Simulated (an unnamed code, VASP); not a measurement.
ScSi2 in VASP and in the unnamed code

Contents of INCAR:

```
SYSTEM = ScSi2
  PREC = Accurate
  ENCUT = 520
  EDIFF = 1E-7
  ISMEAR = -1
  SIGMA = 0.05
  LREAL = .False.
  LASPH = .True.
  NELM = 100
  ALGO = Normal
  ISIF = 2
  LWAVE = .False.
  LCHARG = .False.
  GGA = PE
  NBANDS = 16
```

File KPOINTS:

```
Automatic mesh
0
Gamma
  8 8 7
  0 0 0
```

POSCAR

```
ScSi2
1.0
    3.6600000000      0.0000000000      0.0000000000
   -1.8300000000      3.1696529779      0.0000000000
    0.0000000000      0.0000000000      3.8700000000
Sc Si
1 2
Direct
   -0.0001940000      0.0028230000     -0.0122770000
    0.6745880000      0.3464430000      0.5095350000
    0.3232120000      0.6743660000      0.4999980000
```

Contents of input.yaml:

```yaml
crystal:
  lattice:
    - [3.66, 0.0, 0.0]
    - [-1.83, 3.1696529779, 0.0]
    - [0.0, 0.0, 3.87]
  atoms:
    - { symbol: Sc, position: [-0.000194, 0.002823, -0.012277] }
    - { symbol: Si, position: [0.674588, 0.346443, 0.509535] }
    - { symbol: Si, position: [0.323212, 0.674366, 0.499998] }
hamiltonian:
  xc: pbe
  pseudopotentials: { kind: paw }
kpoints:
  mp_grid: { grid: [8, 8, 7] }
scf:
  occupations: { method: fermi_dirac, width: 0.05 }
output:
  forces: true
  stress: true
  eigenvalues: true
```

Change from the starting cell: atoms moved at random, drawn with an rms of 0.05 Å.

Alike in both runs: task single point; functional PBE; k mesh 8 × 8 × 7; occupations fermi-dirac, width 0.05 eV; no spin polarisation.

```csv
,VASP,unnamed code
version,VASP 6.6.1,unnamed code
potentials or method,"VASP PAW PBE potentials, release 64 (Sc_sv, Si)",unnamed-code PAW
plane-wave cutoff (eV),520,420
valence electrons in the cell,19,19
```

The unnamed code gave:

```
gap on the k mesh at the Fermi level (eV)       : none
pressure (GPa)                                  : 25.6
largest component of the traceless stress (GPa) : 24.51
rms of the force components (eV/Å)              : 0.802
```

Q: What did VASP give for the same quantities?

A: gap on the k mesh at the Fermi level (eV): none; pressure (GPa): 25.7; largest component of the traceless stress (GPa): 24.32; rms of the force components (eV/Å): 0.800.

Atom by atom the forces differ by 0.005 eV/Å (rms over components). A gap of «none» marks a metal or a gap that the smearing closes.

How long it took:

- unnamed code: 8.4 s of wall time on 1 thread of an Intel Xeon at 2.3 GHz, started by `dft run input.yaml --threads 1 --pin off --max-ram 3584MiB --backend cpu --events-out ev --progress --plain --runs-dir out`.

Each time is that of a single run on a shared host, so it is rough. A run may also have computed things that aren't shown. The unnamed code was a development build. These times show the scale of the cost.
